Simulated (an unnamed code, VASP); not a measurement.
# Cross-check of Zr5Ge3 (P6_3/mcm) between VASP and the unnamed code

One calculation is typed for both programs; each brings its own data sets. How far apart do they land? The cell is taken from a series of runs on this material, whose earlier steps may have relaxed, scaled, displaced or heated it; both programs get it as it stands.

Main program and level: unnamed code; plane waves, with VASP 6.6.1 beside it; PBE.

### Step 1. Set-up

Symmetry: P6_3/mcm, No. 193, hexagonal system. Conventional cell: a = 8.077 Å, b = 8.077 Å, c = 5.620 Å, α = 90.00°, β = 90.00°, γ = 120.00°. Nearest to Zr lie 5 Ge at 2.76 to 3.01 Å. Zr has 2 Zr at 2.81 Å and 6 Ge at 2.87 Å nearest. Nearest to Ge lie 9 Zr at 2.76 to 3.01 Å. Farther neighbours are not listed.

Structure file:

```
Zr Ge
1.0
     8.07723    0.00000    0.00000
    -4.03861    6.99509    0.00000
     0.00000    0.00000    5.61993
Zr Ge
10 6
Cartesian
  5.0649 5.2176 4.2150
  7.0510 1.7775 1.4050
  3.0124 5.2176 1.4050
  1.9861 6.9951 4.2150
  1.0263 1.7775 4.2150
  -1.9861 6.9951 1.4050
  0.0000 4.6634 2.8100
  4.0386 2.3317 0.0000
  4.0386 2.3317 2.8100
  0.0000 4.6634 0.0000
  -0.9042 6.9951 4.2150
  1.5672 2.7145 1.4050
  5.6058 4.2806 1.4050
  6.5100 2.7145 4.2150
  2.4714 4.2806 4.2150
  0.9042 6.9951 1.4050
```

### Step 2. VASP: relaxation of cell and atoms, PBE

The relaxed volume is the usual yardstick between codes: in a stiff, nearly cubic crystal its relative difference is about their pressure difference at one cell divided by the bulk modulus.

Lines of VASP's logs that name or quote its potential files are left out.

File INCAR:

```
SYSTEM = Zr5Ge3
PREC = Accurate
ENCUT = 500
EDIFF = 1E-07
NELM = 120
ISMEAR = -1
SIGMA = 0.05
LREAL = .FALSE.
ALGO = Normal
GGA = PE
NBANDS = 126
LASPH = .TRUE.
LORBIT = 11
LWAVE = .FALSE.
LCHARG = .FALSE.
ISIF = 3
IBRION = 2
NSW = 80
EDIFFG = -0.005
GGA_COMPAT = .FALSE.
NELMIN = 4
KPAR = 4
```

File POSCAR:

```
Zr5Ge3
1.0
    8.0772280000      0.0000000000      0.0000000000
   -4.0386140000      6.9950850000      0.0000000000
    0.0000000000      0.0000000000      5.6199340000
Zr Ge
10 6
Direct
    0.9999999786      0.7458893514      0.7500000000
    0.9999999786      0.2541104436      0.2500000000
    0.7458894325      0.7458893514      0.2500000000
    0.7458894325      0.9999998975      0.7500000000
    0.2541105247      0.2541104436      0.7500000000
    0.2541105247      0.9999998975      0.2500000000
    0.3333333119      0.6666665642      0.5000000000
    0.6666666453      0.3333332308      0.0000000000
    0.6666666453      0.3333332308      0.5000000000
    0.3333333119      0.6666665642      0.0000000000
    0.3880534675      0.9999998975      0.7500000000
    0.3880534675      0.3880533864      0.2500000000
    0.9999999786      0.6119464086      0.2500000000
    0.9999999786      0.3880533864      0.7500000000
    0.6119464897      0.6119464086      0.7500000000
    0.6119464897      0.9999998975      0.2500000000
```

File KPOINTS:

```
Automatic mesh
0
Gamma
6 6 7
0 0 0
```

Potentials, in the order of the species: Zr_sv and Ge_d (PBE family, release 64).

Command:

```bash
mpirun -np 4 vasp_std
```

Numbers of over 12 decimals in the logs are rounded to 6 here.

What it wrote:

```text
[banner, memory and clock lines left out]
running    4 mpi-ranks, on    1 nodes
 distrk:  each k-point on    1 cores,    4 groups
 distr:  one band on    1 cores,    1 groups

 POSCAR found type information on POSCAR ZrGe
 POSCAR found :  2 types and      16 ions
 LDA part: xc-table for (Slater+PW92), standard interpolation
 POSCAR, INCAR and KPOINTS ok, starting setup
 FFT: planning ... GRIDC
 FFT: planning ... GRID_SOFT
 FFT: planning ... GRID
 WAVECAR not read
 entering main loop
       N       E                     dE             d eps       ncg     rms          rms(c)
DAV:   1     0.389255751255E+04    0.38926E+04   -0.79263E+04  9928   0.332E+03
DAV:   2     0.789416358840E+03   -0.31031E+04   -0.28974E+04  7352   0.113E+03
DAV:   3    -0.354981933529E+01   -0.79297E+03   -0.75882E+03  7332   0.317E+02
DAV:   4    -0.122227961499E+03   -0.11868E+03   -0.11369E+03 10528   0.117E+02
DAV:   5    -0.132868830150E+03   -0.10641E+02   -0.10541E+02 11304   0.288E+01    0.411E+01
DAV:   6    -0.125691772684E+03    0.71771E+01   -0.31320E+01 12456   0.429E+01    0.149E+01
DAV:   7    -0.125528637538E+03    0.16314E+00   -0.11689E+01  9546   0.102E+01    0.581E+00
DAV:   8    -0.125241443656E+03    0.28719E+00   -0.20448E+00 10672   0.518E+00    0.305E+00
DAV:   9    -0.125255606480E+03   -0.14163E-01   -0.48785E-01  9978   0.267E+00    0.472E-01
DAV:  10    -0.125248211301E+03    0.73952E-02   -0.80309E-02 10528   0.149E+00    0.349E-01
DAV:  11    -0.125249078226E+03   -0.86692E-03   -0.75610E-03 12082   0.308E-01    0.119E-01
DAV:  12    -0.125249148028E+03   -0.69802E-04   -0.65744E-04 10496   0.117E-01    0.373E-02
DAV:  13    -0.125249115317E+03    0.32711E-04   -0.10084E-04 10402   0.429E-02    0.127E-02
DAV:  14    -0.125249114471E+03    0.84540E-06   -0.11823E-05 10792   0.120E-02    0.501E-03
DAV:  15    -0.125249113065E+03    0.14066E-05   -0.19636E-06  9000   0.505E-03    0.995E-04
DAV:  16    -0.125249112980E+03    0.84241E-07   -0.17798E-07  5672   0.183E-03
   1 F= -.12524911E+03 E0= -.12521186E+03  d E =-.125249E+03
[... from here on, the cycles between the ionic steps are left out ...]
   2 F= -.12524440E+03 E0= -.12520664E+03  d E =0.471678E-02
   3 F= -.12525707E+03 E0= -.12521958E+03  d E =-.795423E-02
   4 F= -.12525707E+03 E0= -.12521958E+03  d E =-.795227E-02
   5 F= -.12525743E+03 E0= -.12521991E+03  d E =-.359939E-03
   6 F= -.12525764E+03 E0= -.12522005E+03  d E =-.574194E-03
   7 F= -.12525766E+03 E0= -.12522009E+03  d E =-.594713E-03
   8 F= -.12525773E+03 E0= -.12522014E+03  d E =-.708486E-04
   9 F= -.12525774E+03 E0= -.12522014E+03  d E =-.766573E-04
 curvature:  -0.93 expect dE=-0.665E-04 dE for cont linesearch -0.141E-06
 trial: gam= 0.74709 g(F)=  0.179E-04 g(S)=  0.538E-04 ort = 0.405E-05 (trialstep = 0.983E+00)
 search vector abs. value=  0.138E-03
 bond charge predicted
       N       E                     dE             d eps       ncg     rms          rms(c)
DAV:   1    -0.125258195727E+03   -0.45907E-03   -0.33576E-02  9918   0.748E-01    0.173E-01
DAV:   2    -0.125257841253E+03    0.35447E-03   -0.11914E-03  9556   0.162E-01    0.702E-02
DAV:   3    -0.125257742081E+03    0.99172E-04   -0.39655E-04  9614   0.755E-02    0.385E-02
DAV:   4    -0.125257750771E+03   -0.86891E-05   -0.54156E-05  9602   0.222E-02    0.174E-02
DAV:   5    -0.125257755705E+03   -0.49348E-05   -0.10814E-05 11542   0.109E-02    0.107E-02
DAV:   6    -0.125257758905E+03   -0.32000E-05   -0.56282E-06 10024   0.584E-03    0.671E-03
DAV:   7    -0.125257761796E+03   -0.28910E-05   -0.14714E-06  9194   0.485E-03    0.754E-04
DAV:   8    -0.125257762071E+03   -0.27488E-06   -0.63762E-08  4488   0.109E-03    0.506E-04
DAV:   9    -0.125257761957E+03    0.11448E-06   -0.19448E-08  4072   0.662E-04    0.223E-04
DAV:  10    -0.125257761916E+03    0.40658E-07   -0.83467E-09  3930   0.402E-04
  10 F= -.12525776E+03 E0= -.12522019E+03  d E =-.252943E-04
 trial-energy change:   -0.000025  1 .order   -0.000028   -0.000073    0.000018
 step:   0.7634(harm=  0.7932)  dis= 0.00067  next Energy=  -125.257764 (dE=-0.273E-04)
 reached required accuracy - stopping structural energy minimisation
```

Parts of OUTCAR (step 2):

```text
ion  position               nearest neighbor table
   1  1.000  0.746  0.750-  15 2.76  11 2.76  14 2.89  13 3.01  13 3.01  10 3.37   7 3.37   8 3.37
                             9 3.37   3 3.48   3 3.48   6 3.48   6 3.48   4 3.56   5 3.56
   2  1.000  0.254  0.250-  12 2.76  16 2.76  13 2.89  14 3.01  14 3.01   9 3.37   8 3.37  10 3.37
                             7 3.37   5 3.48   5 3.48   4 3.48   4 3.48   6 3.56   3 3.56
   3  0.746  0.746  0.250-  13 2.76  16 2.76  12 2.89  15 3.01  15 3.01  10 3.37   7 3.37   8 3.37
                             9 3.37   1 3.48   1 3.48   4 3.48   4 3.48   6 3.56   2 3.56
   4  0.746  1.000  0.750-  15 2.76  14 2.76  11 2.89  16 3.01  16 3.01   9 3.37   8 3.37  10 3.37
                             7 3.37   3 3.48   3 3.48   2 3.48   2 3.48   1 3.56   5 3.56
   5  0.254  0.254  0.750-  14 2.76  11 2.76  15 2.89  12 3.01  12 3.01   9 3.37   8 3.37  10 3.37
                             7 3.37   2 3.48   2 3.48   6 3.48   6 3.48   4 3.56   1 3.56
   6  0.254  1.000  0.250-  13 2.76  12 2.76  16 2.89  11 3.01  11 3.01  10 3.37   7 3.37   8 3.37
                             9 3.37   1 3.48   1 3.48   5 3.48   5 3.48   2 3.56   3 3.56
   7  0.333  0.667  0.500-  10 2.81  10 2.81  13 2.87  15 2.87  14 2.87  12 2.87  11 2.87  16 2.87
                             1 3.37   3 3.37   6 3.37   4 3.37   2 3.37   5 3.37
   8  0.667  0.333  0.000-   9 2.81   9 2.81  14 2.87  12 2.87  13 2.87  15 2.87  16 2.87  11 2.87
                             2 3.37   5 3.37   4 3.37   6 3.37   1 3.37   3 3.37
   9  0.667  0.333  0.500-   8 2.81   8 2.81  14 2.87  12 2.87  13 2.87  15 2.87  16 2.87  11 2.87
                             2 3.37   5 3.37   4 3.37   6 3.37   1 3.37   3 3.37
  10  0.333  0.667  0.000-   7 2.81   7 2.81  13 2.87  15 2.87  14 2.87  12 2.87  11 2.87  16 2.87
                             1 3.37   3 3.37   6 3.37   4 3.37   2 3.37   5 3.37
  11  0.388  1.000  0.750-   1 2.76   5 2.76   7 2.87  10 2.87   9 2.87   8 2.87   4 2.89   6 3.01
                             6 3.01
  12  0.388  0.388  0.250-   2 2.76   6 2.76   8 2.87   9 2.87   7 2.87  10 2.87   3 2.89   5 3.01
                             5 3.01
  13  1.000  0.612  0.250-   3 2.76   6 2.76   7 2.87  10 2.87   9 2.87   8 2.87   2 2.89   1 3.01
                             1 3.01
  14  1.000  0.388  0.750-   5 2.76   4 2.76   8 2.87   9 2.87   7 2.87  10 2.87   1 2.89   2 3.01
                             2 3.01
  15  0.612  0.612  0.750-   1 2.76   4 2.76   7 2.87  10 2.87   9 2.87   8 2.87   5 2.89   3 3.01
                             3 3.01
  16  0.612  1.000  0.250-   3 2.76   2 2.76   8 2.87   9 2.87   7 2.87  10 2.87   6 2.89   4 3.01
                             4 3.01

  LATTYP: Found a hexagonal cell.
 ALAT       =     8.0772280000
 C/A-ratio  =     0.6957750852

 Subroutine GETGRP returns: Found 24 space group operations
 (whereof 12 operations were pure point group operations)

The static configuration has the point symmetry D_3d.
 The point group associated with its full space group is D_6h.

 Found     28 irreducible k-points:

   k-points           NKPTS =     28   k-points in BZ     NKDIM =     28   number of bands    NBANDS=    126

   dimension x,y,z NGX =    60 NGY =   60 NGZ =   42
   dimension x,y,z NGXF=   120 NGYF=  120 NGZF=   84

   ENCUT  =  500.0 eV  36.75 Ry    6.06 a.u.  14.73 14.73 10.25*2*pi/ulx,y,z

   NELECT =     204.0000    total number of electrons

 k-points in reciprocal lattice and weights: Automatic mesh
   0.00000000  0.00000000  0.00000000       0.004
   0.16666667  0.00000000  0.00000000       0.024
   0.33333333  0.00000000  0.00000000       0.024
   0.50000000  0.00000000  0.00000000       0.012
   0.16666667  0.16666667  0.00000000       0.024
   0.33333333  0.16666667  0.00000000       0.048
   0.33333333  0.33333333  0.00000000       0.008
   0.00000000  0.00000000  0.14285714       0.008
   0.16666667  0.00000000  0.14285714       0.048
[...]
0.33333333  0.16666667  0.42857143       0.095
   0.33333333  0.33333333  0.42857143       0.016

 average (electrostatic) potential at core
       1 -74.9874       2 -74.9874       3 -74.9874       4 -74.9874       5 -74.9874
       6 -74.9874       7 -74.2320       8 -74.2320       9 -74.2320      10 -74.2320
      11 -69.5939      12 -69.5939      13 -69.5939      14 -69.5939      15 -69.5939
      16 -69.5939

 E-fermi :   8.9337

 k-point     1 :       0.0000    0.0000    0.0000
  band No.  band energies     occupation
    ...
     98       7.9327      2.00000
     99       8.2171      2.00000
    100       8.2186      2.00000
    101       8.2186      2.00000
    102       8.2304      2.00000
    103       9.3673      0.00034
    104       9.4098      0.00015
    105       9.4098      0.00015
    106       9.4534      0.00006
    107       9.4534      0.00006
    ...

 k-point     2 :       0.1667    0.0000    0.0000
  band No.  band energies     occupation
    ...
     98       7.9203      2.00000
     99       7.9515      2.00000
    100       8.0368      2.00000
    101       8.2063      2.00000
    102       8.2680      2.00000
    103       9.2999      0.00132
    104       9.3726      0.00031
    105       9.4513      0.00006
    106       9.4517      0.00006
    107       9.5464      0.00001
    ...

 k-point     3 :       0.3333    0.0000    0.0000
  band No.  band energies     occupation
    ...
     99       8.0263      2.00000
    100       8.0506      2.00000
    101       8.1570      2.00000
    102       8.4925      1.99971
    103       8.8884      1.42423
    104       9.2426      0.00414
    105       9.5454      0.00001
    106       9.5832      0.00000
    107       9.6637      0.00000
    108       9.8514      0.00000
    ...

  Total        0.0623626      0.0623626     -0.0022658     -0.0000000     -0.0000000      0.0000000
  in kB        0.3125117      0.3125118     -0.0113542     -0.0000000     -0.0000000      0.0000000
  external PRESSURE =       0.2045564 kB  Pullay stress =       0.0000000 kB

  energy-cutoff  :      500.00
  volume of cell :      319.72
      direct lattice vectors                 reciprocal lattice vectors
     8.098475143  0.000000000 -0.000000000     0.123480036  0.071291228  0.000000000
    -4.049237571  7.013485568 -0.000000000    -0.000000000  0.142582456 -0.000000000
    -0.000000000 -0.000000000  5.629000656     0.000000000  0.000000000  0.177651427

 POSITION                                       TOTAL-FORCE (eV/Angst)
 -----------------------------------------------------------------------------------
      5.07455      5.23760      4.22175        -0.000026      0.000044     -0.000000
      7.07317      1.77588      1.40725         0.000026     -0.000044      0.000000
      3.02393      5.23760      1.40725         0.000026      0.000044     -0.000000
      1.99862      7.01348      4.22175         0.000051      0.000000     -0.000000
      1.02531      1.77588      4.22175        -0.000026     -0.000044     -0.000000
     -1.99862      7.01348      1.40725        -0.000051     -0.000000     -0.000000
      0.00000      4.67566      2.81450        -0.000000     -0.000000     -0.000000
      4.04924      2.33783     -0.00000        -0.000000      0.000000     -0.000000
      4.04924      2.33783      2.81450        -0.000000      0.000000     -0.000000
      0.00000      4.67566     -0.00000        -0.000000     -0.000000     -0.000000
     -0.90487      7.01348      4.22175         0.001489      0.000000     -0.000000
      1.57218      2.72310      1.40725         0.000744      0.001289     -0.000000
      5.62142      4.29038      1.40725         0.000744     -0.001289      0.000000
      6.52629      2.72310      4.22175        -0.000744      0.001289     -0.000000
      2.47705      4.29038      4.22175        -0.000744     -0.001289     -0.000000
      0.90487      7.01348      1.40725        -0.001489     -0.000000      0.000000
 -----------------------------------------------------------------------------------
    total drift:                               -0.003598      0.011768     -0.000001

  FREE ENERGIE OF THE ION-ELECTRON SYSTEM (eV)
  ---------------------------------------------------
  free  energy   TOTEN  =      -125.2577619160 eV

  energy  without entropy=     -125.1826130361  energy(sigma->0) =     -125.22018748

 reached required accuracy - stopping structural energy minimisation

 total charge
# of ion       s       p       d       tot
------------------------------------------
    1        2.163   5.979   1.569   9.710
    2        2.163   5.979   1.569   9.710
    3        2.163   5.979   1.569   9.710
    4        2.163   5.979   1.569   9.710
    5        2.163   5.979   1.569   9.710
    6        2.163   5.979   1.569   9.710
    7        2.181   5.982   1.776   9.938
    8        2.181   5.982   1.776   9.938
    9        2.181   5.982   1.776   9.938
   10        2.181   5.982   1.776   9.938
   11        1.113   1.352  10.021  12.486
   12        1.113   1.352  10.021  12.486
   13        1.113   1.352  10.021  12.486
   14        1.113   1.352  10.021  12.486
   15        1.113   1.352  10.021  12.486
   16        1.113   1.352  10.021  12.486
--------------------------------------------------
tot         28.380  67.907  76.646 172.933

[... 3 further parts left out ...]
```

CONTCAR:

```
Zr5Ge3
   1.00000000000000
     8.0984751429938946    0.0000000000000000   -0.0000000000000000
    -4.0492375714969473    7.0134855684291688   -0.0000000000000000
    -0.0000000000000000   -0.0000000000000000    5.6290006559816703
  Zr              Ge
    10     6
Direct
     0.9999999786000829    0.7467899529500902    0.7500000000000000
     0.9999999785999206    0.2532098420499106    0.2500000000000000
     0.7467900340500069    0.7467899529500902    0.2500000000000000
     0.7467900340499259    0.9999998974999968    0.7500000000000000
     0.2532099231499966    0.2532098420499106    0.7500000000000000
     0.2532099231500776    0.9999998974999968    0.2500000000000000
     0.3333333118999988    0.6666665641999998    0.5000000000000000
     0.6666666452999976    0.3333332308000010    0.0000000000000000
     0.6666666452999976    0.3333332308000010    0.5000000000000000
     0.3333333118999988    0.6666665641999998    0.0000000000000000
     0.3882664550991430    0.9999998974999968    0.7500000000000000
     0.3882664550991447    0.3882663739991486    0.2500000000000000
     0.9999999786000000    0.6117334210008522    0.2500000000000000
     0.9999999786000036    0.3882663739991486    0.7500000000000000
     0.6117335021008590    0.6117334210008522    0.7500000000000000
     0.6117335021008607    0.9999998974999968    0.2500000000000000
```

The run keeps the 24 symmetry operations of its start, so it cannot find a distortion of lower symmetry.

[end of part 1 of 2]

[Lines on the potential files, build, host, timing and source positions are cut from VASP's logs without a mark.]

[Logs are printed without paths, hosts, clocks, repeated set-up lines and the standing remarks that a program may print on its own settings, such as how far it seeks lower states.]

[Hosts, paths, dates, database ids (printed as entryN), source tags and the programs' standing remarks are cut or masked in the printed files.]

[VASP runs that did not converge can be left out without a line of their own.]
